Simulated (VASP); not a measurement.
# MgTl (R-3m) in VASP: further runs

The runs below take MgTl through single point, with r2SCAN.

Everything below comes from runs of VASP 6.6.1. Logs are shortened: lines on timing, memory, paths and dates and some standing lists are left out, and cuts for length are marked.

## 1. The cell of the first run

It takes space group R-3m (No. 166, trigonal). Conventional cell: a = 6.095 Å, b = 6.095 Å, c = 4.479 Å, α = 90.00°, β = 90.00°, γ = 120.00°. Mg (site symmetry -3m) has 2 Tl at 2.24 Å within 3.0 Å. Tl (site symmetry -3m) has 2 Mg at 2.24 Å within 3.0 Å.

## 2. Single point, r2SCAN

File POSCAR:

```
MgTl
1.0
    3.7351331801     -0.5746358739     -0.5746358739
   -0.5746358739      3.7351331801     -0.5746358739
   -0.5746358739     -0.5746358739      3.7351331801
Mg Tl
1 1
Direct
    0.0000000000      0.0000000000      0.0000000000
    0.5000000000      0.5000000000      0.5000000000
```

File INCAR.step1:

```
PREC = Accurate
ENCUT = 520
ISMEAR = 0
SIGMA = 0.15
LREAL = False
LASPH = True
NELM = 100
NBANDS = 14
GGA = PE
ALGO = Normal
EDIFF = 1E-4
LWAVE = True
LCHARG = False
```

File INCAR.step2:

```
PREC = Accurate
ENCUT = 520
EDIFF = 1E-6
ISMEAR = 0
SIGMA = 0.15
LREAL = False
LASPH = True
NELM = 100
ALGO = Normal
ISIF = 2
LWAVE = False
LCHARG = False
METAGGA = R2SCAN
LMIXTAU = True
NBANDS = 14
ISTART = 1
```

File KPOINTS:

```
regular mesh
0
Gamma
  14 14 14
```

Potentials or basis: VASP PAW PBE potentials, release 64 (Mg, Tl_d).

Launch:

```sh
cat potpaw_PBE.64/Mg/POTCAR potpaw_PBE.64/Tl_d/POTCAR > POTCAR
cp INCAR.step1 INCAR
mpirun -np 1 vasp_std > vasp.out
cp INCAR.step2 INCAR
mpirun -np 1 vasp_std > vasp.out
```

OUTCAR:

```text
PREC = Accurate
   ENCUT = 520
   EDIFF = 1E-6
   ISMEAR = 0
   LREAL = False
   LASPH = True
   NELM = 100
   ISIF = 2
   METAGGA = R2SCAN
   ISTART = 1

 ion  position               nearest neighbor table
   1  0.000  0.000  0.000-   2 2.24   2 2.24   2 3.60   2 3.60   2 3.60   2 3.60   2 3.60   2 3.60

   2  0.500  0.500  0.500-   1 2.24   1 2.24   1 3.60   1 3.60   1 3.60   1 3.60   1 3.60   1 3.60

  LATTYP: Found a trigonal (rhomboedric) cell.
 ALAT       =     3.8225165334
 COS(alpha) =    -0.2711864407

  Lattice vectors:

 A1 = (   3.7351331801,  -0.5746358739,  -0.5746358739)
 A2 = (  -0.5746358739,   3.7351331801,  -0.5746358739)
 A3 = (  -0.5746358739,  -0.5746358739,   3.7351331801)

Analysis of symmetry for initial positions (statically):
=====================================================================
 Subroutine PRICEL returns:
 Original cell was already a primitive cell.

 Routine SETGRP: Setting up the symmetry group for a
 trigonal (rhombohedral) supercell.

 Subroutine GETGRP returns: Found 12 space group operations
 (whereof 12 operations were pure point group operations)
 out of a pool of 12 trial point group operations.

The static configuration has the point symmetry D_3d.

Analysis of symmetry for dynamics (positions and initial velocities):
=====================================================================
 Subroutine PRICEL returns:
 Original cell was already a primitive cell.

 Routine SETGRP: Setting up the symmetry group for a
 trigonal (rhombohedral) supercell.

 Subroutine GETGRP returns: Found 12 space group operations
 (whereof 12 operations were pure point group operations)
 out of a pool of 12 trial point group operations.

The dynamic configuration has the point symmetry D_3d.

 Subroutine INISYM returns: Found 12 space group operations
 (whereof 12 operations are pure point group operations),
 and found     1 'primitive' translations

----------------------------------------------------------------------------------------

                                     Primitive cell

  volume of cell :      48.0301

  direct lattice vectors                    reciprocal lattice vectors
     3.735133180 -0.574635874 -0.574635874     0.283593438  0.051562443  0.051562443
    -0.574635874  3.735133180 -0.574635874     0.051562443  0.283593438  0.051562443
    -0.574635874 -0.574635874  3.735133180     0.051562443  0.051562443  0.283593438

  length of vectors
     3.822516533  3.822516533  3.822516533     0.292818389  0.292818389  0.292818389

  position of ions in fractional coordinates (direct lattice)
     0.000000000  0.000000000  0.000000000
     0.500000000  0.500000000  0.500000000

  ion indices of the primitive-cell ions
   primitive index   ion index
                 1           1
                 2           2

----------------------------------------------------------------------------------------

 KPOINTS: regular mesh

Automatic generation of k-mesh.
 Grid dimensions read from file:
 generate k-points for:   14   14   14

 Generating k-lattice:

  Cartesian coordinates                     Fractional coordinates (reciprocal lattice)
     0.020256674  0.003683032  0.003683032     0.071428571  0.000000000  0.000000000
     0.003683032  0.020256674  0.003683032     0.000000000  0.071428571  0.000000000
     0.003683032  0.003683032  0.020256674     0.000000000  0.000000000  0.071428571

  Length of vectors
     0.020915599  0.020915599  0.020915599

  Shift w.r.t. Gamma in fractional coordinates (k-lattice)
     0.000000000  0.000000000  0.000000000

 Subroutine IBZKPT returns following result:
 ===========================================

 Found    288 irreducible k-points:

 Following reciprocal coordinates:
            Coordinates               Weight
  0.000000  0.000000  0.000000      1.000000
  0.071429  0.000000  0.000000      6.000000
  0.142857  0.000000  0.000000      6.000000
  0.214286  0.000000  0.000000      6.000000
  0.285714  0.000000  0.000000      6.000000
  0.357143  0.000000  0.000000      6.000000
[... 16 lines left out ...]
  0.214286  0.142857  0.000000     12.000000
  0.285714  0.142857  0.000000     12.000000
 [... further k-points ...]
   k-points           NKPTS =    288   k-points in BZ     NKDIM =    288   number of bands    NBANDS=     14
   number of dos      NEDOS =    301   number of ions     NIONS =      2
   total plane-waves  NPLWV =  21952
   dimension x,y,z NGX =    28 NGY =   28 NGZ =   28
   dimension x,y,z NGXF=    56 NGYF=   56 NGZF=   56
   ions per type =               1   1
   NGX,Y,Z   is equivalent  to a cutoff of  12.18, 12.18, 12.18 a.u.
   NGXF,Y,Z  is equivalent  to a cutoff of  24.36, 24.36, 24.36 a.u.
 SYSTEM =  unknown system
   PREC   = accura    normal or accurate (medium, high low for compatibility)
   ISTART =      1    job   : 0-new  1-cont  2-samecut
   ICHARG =      0    charge: 1-file 2-atom 10-const
   ISPIN  =      1    spin polarized calculation?
   LNONCOLLINEAR =      F non collinear calculations
   LSORBIT =      F    spin-orbit coupling
   LASPH  =      T    aspherical Exc in radial PAW
   ENCUT  =  520.0 eV  38.22 Ry    6.18 a.u.   7.11  7.11  7.11*2*pi/ulx,y,z
   NELM   =    100;   NELMIN=  2; NELMDL=  0     # of ELM steps
   EDIFF  = 0.1E-05   stopping-criterion for ELM
   LREAL  =      F    real-space projection
   EDIFFG = 0.1E-04   stopping-criterion for IOM
   NSW    =      0    number of steps for IOM
   IBRION =     -1    ionic relax: 0-MD 1-quasi-New 2-CG
   NFREE  =      0    steps in history (QN), initial steepest desc. (CG)
   ISIF   =      2    stress and relaxation
   ISYM   =      2    0-nonsym 1-usesym 2-fastsym
   POTIM  = 0.5000    time-step for ionic-motion
   TEBEG  =    0.0;   TEEND  =   0.0 temperature during run
   PSTRESS=    0.0 pullay stress
   NELECT =      15.0000    total number of electrons
   NUPDOWN=      -1.0000    fix difference up-down
   EMIN   =  10.00;   EMAX   =-10.00  energy-range for DOS
   EFERMI =   0.00;   METHOD = LEGACY
   ISMEAR =     0;   SIGMA  =   0.15  broadening in eV -4-tet -1-fermi 0-gaus
   EFERMI_NEDOS =   21; number of points for ismear=-14 and -15
   IALGO  =     38    algorithm
   IMIX   =      4    mixing-type and parameters
     AMIX     =   0.40;   BMIX     =  1.00
     AMIX_MAG =   1.60;   BMIX_MAG =  1.00
  volume/ion in A,a.u.               =      24.02       162.06
  Fermi-wavevector in a.u.,A,eV,Ry     =   1.110710  2.098938 16.785202  1.233678
  Thomas-Fermi vector in A             =   2.247265
   LORBIT       =      0    0 simple, 1 ext, 2 COOP (PROOUT), +10 PAW based schemes
   METAGGA = R2SCAN    functional components
   LHFCALC =     F    Hartree Fock is set to
   AEXX    =    0.0000 exact exchange contribution
   IVDW    =     0    specifies the selected vdW correction
   LEPSILON=     F    determine dielectric tensor
   LRPA    =     F    only Hartree local field effects (RPA)
 non-spin polarized calculation
 Gauss-broadening in eV      SIGMA  =   0.15
  energy-cutoff  :      520.00
  volume of cell :       48.03
 maximum number of plane-waves:      1320
   NGX = 15   NGY = 15   NGZ = 15

 number of electron      14.9999999 magnetization

 Free energy of the ion-electron system (eV)
  ---------------------------------------------------
  ext. energy  EPLUGINS =         0.00000000
  ---------------------------------------------------
  free energy    TOTEN  =       -54.71652325 eV

  energy without entropy =      -54.70468838  energy(sigma->0) =      -54.71060582

 E-fermi :   5.2772     XC(G=0): -10.2516

 val. band max:        5.2765254354   @ k =   0.5000   0.5000   0.3571
 cond. band min:       5.2862143344   @ k =  -0.4286   0.3571   0.3571
 fundamental gap:      0.0096888990
 Fermi energy:         5.2771671924

 k-point     1 :       0.0000    0.0000    0.0000
  band No.  band energies     occupation
      1      -8.0987      2.00000
      2      -7.6154      2.00000
      3      -7.6154      2.00000
      4      -7.0972      2.00000
      5      -7.0972      2.00000
      6      -4.6688      2.00000
      7       7.1005      0.00000
      8      10.4605      0.00000
      9      10.8107      0.00000
     10      10.8107      0.00000
     11      12.3228      0.00000
     12      12.3228      0.00000
     13      12.8316      0.00000
     14      12.8316      0.00000

 k-point     2 :       0.0714    0.0000    0.0000
  band No.  band energies     occupation
      1      -8.0889      2.00000
      2      -7.6129      2.00000
      3      -7.6113      2.00000
      4      -7.0998      2.00000
      5      -7.0938      2.00000
      6      -4.6050      2.00000
      7       6.7434      0.00000
      8       9.8312      0.00000
      9      10.5804      0.00000
     10      11.0089      0.00000
     11      12.1632      0.00000
     12      12.3056      0.00000
     13      13.1517      0.00000
     14      13.7786      0.00000

 k-point     3 :       0.1429    0.0000    0.0000
  band No.  band energies     occupation
      1      -8.0619      2.00000
      2      -7.6062      2.00000
      3      -7.6011      2.00000
      4      -7.1071      2.00000
      5      -7.0837      2.00000
      6      -4.4126      2.00000
      7       5.7983      0.00000
      8       9.0894      0.00000
      9      10.1196      0.00000
     10      10.8789      0.00000
     11      12.2375      0.00000
     12      12.4496      0.00000
     13      13.8815      0.00000
     14      14.9512      0.00000
[... 324 lines left out ...]
 k-point    23 :       0.2143    0.1429    0.0000
  band No.  band energies     occupation
      1      -7.9382      2.00000
      2      -7.5812      2.00000
      3      -7.5772      2.00000
      4      -7.1088      2.00000
      5      -7.0689      2.00000
      6      -3.5904      2.00000
      7       3.4799      2.00000
      8       6.3761      0.00000
      9       8.5294      0.00000
     10      11.6210      0.00000
     11      12.7401      0.00000
     12      14.4326      0.00000
     13      15.5290      0.00000
     14      17.0012      0.00000

 k-point    24 :       0.2857    0.1429    0.0000
  band No.  band energies     occupation
      1      -7.9183      2.00000
      2      -7.5697      2.00000
      3      -7.5663      2.00000
      4      -7.1222      2.00000
      5      -7.0501      2.00000
      6      -3.0941      2.00000
      7       2.4979      2.00000
      8       5.9279      0.00000
      9       8.3170      0.00000
     10      11.2612      0.00000
     11      13.1026      0.00000
     12      14.5873      0.00000
     13      15.9009      0.00000
     14      17.6642      0.00000

 [... further k-points ...]

------------------------ aborting loop because EDIFF is reached ----------------------------------------

  FORCE on cell =-STRESS in cart. coord.  units (eV):
  Direction    XX          YY          ZZ          XY          YZ          ZX
  --------------------------------------------------------------------------------------
  -------------------------------------------------------------------------------------
  Total        7.1963286      7.1963286      7.1963286      8.6099510      8.6099510      8.6099510
  in kB      240.0536563    240.0536563    240.0536563    287.2089810    287.2089810    287.2089810
  external PRESSURE =     240.0536563 kB  Pullay stress =       0.0000000 kB

 VOLUME and BASIS-vectors are now :
 -----------------------------------------------------------------------------
  energy-cutoff  :      520.00
  volume of cell :       48.03
      direct lattice vectors                 reciprocal lattice vectors
     3.735133180 -0.574635874 -0.574635874     0.283593438  0.051562443  0.051562443
    -0.574635874  3.735133180 -0.574635874     0.051562443  0.283593438  0.051562443
    -0.574635874 -0.574635874  3.735133180     0.051562443  0.051562443  0.283593438

 POSITION                                       TOTAL-FORCE (eV/Angst)
 -----------------------------------------------------------------------------------
      0.00000      0.00000      0.00000         0.000000      0.000000      0.000000
      1.29293      1.29293      1.29293        -0.000000     -0.000000     -0.000000
 -----------------------------------------------------------------------------------
    total drift:                               -0.000000      0.000000      0.000000

  FREE ENERGIE OF THE ION-ELECTRON SYSTEM (eV)
  ---------------------------------------------------
  free  energy   TOTEN  =       -54.7165232503 eV

  energy  without entropy=      -54.7046883824  energy(sigma->0) =      -54.71060582
```

It took 3.1 min on 1 thread of Intel Xeon 6975P-C (Granite Rapids), shared host; peak memory 0.33 GiB.

Results:

| Item | Value |
| --- | --- |
| Free energy | -54.7165 eV |
| Pressure | 24.0 GPa |
| Band gap on the k mesh | zero (an odd number of electrons rules out a gap without spin polarisation) |

Stress tensor (GPa, compression positive):
```
24.01 28.72 28.72
28.72 24.01 28.72
28.72 28.72 24.01
```

Caveat: the cell stands under pressure; the PAW data sets were made with another functional, which shifts forces and pressure a little; spin-orbit coupling is left out, which moves the levels of the heavy elements.

## 3. Single point, r2SCAN

File POSCAR:

```
MgTl
1.0
    3.6454827307     -0.1918675121     -0.1918675121
   -0.1918675121      3.6454827307     -0.1918675121
   -0.1918675121     -0.1918675121      3.6454827307
Mg Tl
1 1
Direct
    0.0000000000      0.0000000000      0.0000000000
    0.5000000000      0.5000000000      0.5000000000
```

File INCAR.step1:

```
SYSTEM = MgTl
  PREC = Accurate
  ENCUT = 520
  ISMEAR = 0
  SIGMA = 0.15
  LREAL = .False.
  LASPH = .True.
  NELM = 80
  NBANDS = 14
  GGA = PE
  ALGO = Normal
  EDIFF = 1E-4
  LWAVE = .True.
  LCHARG = .False.
```

File INCAR.step2:

```
SYSTEM = MgTl
  PREC = Accurate
  ENCUT = 520
  EDIFF = 1E-6
  ISMEAR = 0
  SIGMA = 0.15
  LREAL = .False.
  LASPH = .True.
  NELM = 80
  ALGO = Normal
  ISIF = 2
  LWAVE = .False.
  LCHARG = .False.
  METAGGA = R2SCAN
  LMIXTAU = .True.
  NBANDS = 14
  ISTART = 1
```

File KPOINTS:

```
Automatic mesh
0
Gamma
  14 14 14
  0 0 0
```

Potentials or basis: VASP PAW PBE potentials, release 64 (Mg, Tl_d).

Launch:

```sh
cat potpaw_PBE.64/Mg/POTCAR potpaw_PBE.64/Tl_d/POTCAR > POTCAR
cp INCAR.step1 INCAR
mpirun -np 1 vasp_std > vasp.out
cp INCAR.step2 INCAR
mpirun -np 1 vasp_std > vasp.out
```

Wall time 2.9 min (1 thread of Intel Xeon 6975P-C (Granite Rapids), shared host); peak memory 0.33 GiB.

Results (log left out):

```
Free energy            : -57.3260 eV
Pressure               : 0.9 GPa
Band gap on the k mesh : zero (an odd number of electrons rules out a gap without spin polarisation)
```

Stress tensor (GPa, compression positive):
```
0.91 2.04 2.04
2.04 0.91 2.04
2.04 2.04 0.91
```

Levels at points of the mesh, in eV from the Fermi level:
```csv
k point,band 4,band 5,band 6,band 7,band 8,band 9,band 10,band 11,band 12,band 13
"(0.00, 0.00, 0.00)",-11.92,-11.92,-10.09,1.90,3.21,3.21,4.22,5.76,5.76,11.96
"(0.50, 0.00, 0.00)",-12.04,-11.93,-7.73,-5.06,4.20,4.65,5.64,7.39,7.51,8.88
"(0.50, 0.50, 0.00)",-12.05,-11.76,-5.83,-3.11,-2.25,0.30,6.62,7.93,9.14,9.44
"(0.50, 0.50, 0.50)",-11.75,-11.75,-4.07,-0.59,-0.59,-0.14,1.82,1.82,3.75,4.00
```

Caveat: the PAW data sets were made with another functional, which shifts forces and pressure a little; spin-orbit coupling is left out, which moves the levels of the heavy elements.

(Continued in part 2 of 2.)

The gap in the log of VASP goes by the Fermi energy; the results here count the filled bands.